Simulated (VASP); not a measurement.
Computed with SCAN meta-GGA, VASP's PBE PAW potentials (set 64) (plane waves; VASP 6.6.1). For the first row: Settings: 520 eV cut-off, 15×15×15 Γ-centred mesh, first-order Methfessel-Paxton smearing of 0.10 eV, potentials Ag.

| system | energy (eV/atom) |
|---|---|
| Ag (fcc) | -31.3714 |
| Ag atom | -28.4910 |

Atoms are spin-polarised in a large box without symmetry, with the spin fixed by Hund's rule, and may not be in the lowest state of each functional; no zero-point energy is added.

The cohesive energy of fcc Ag is the energy of the free atom less that of the crystal per atom: -28.4910 − (-31.3714) = 2.880 eV/atom. Measured: 2.972 eV/atom at 0 K (as given by Gábor I. Csonka et al., Physical Review B (2009), arXiv:0903.4037; from 0 K enthalpies of formation; zero-point vibration energy (9/8 kB θD) added).

The crystal is elemental Ag in the fcc structure.
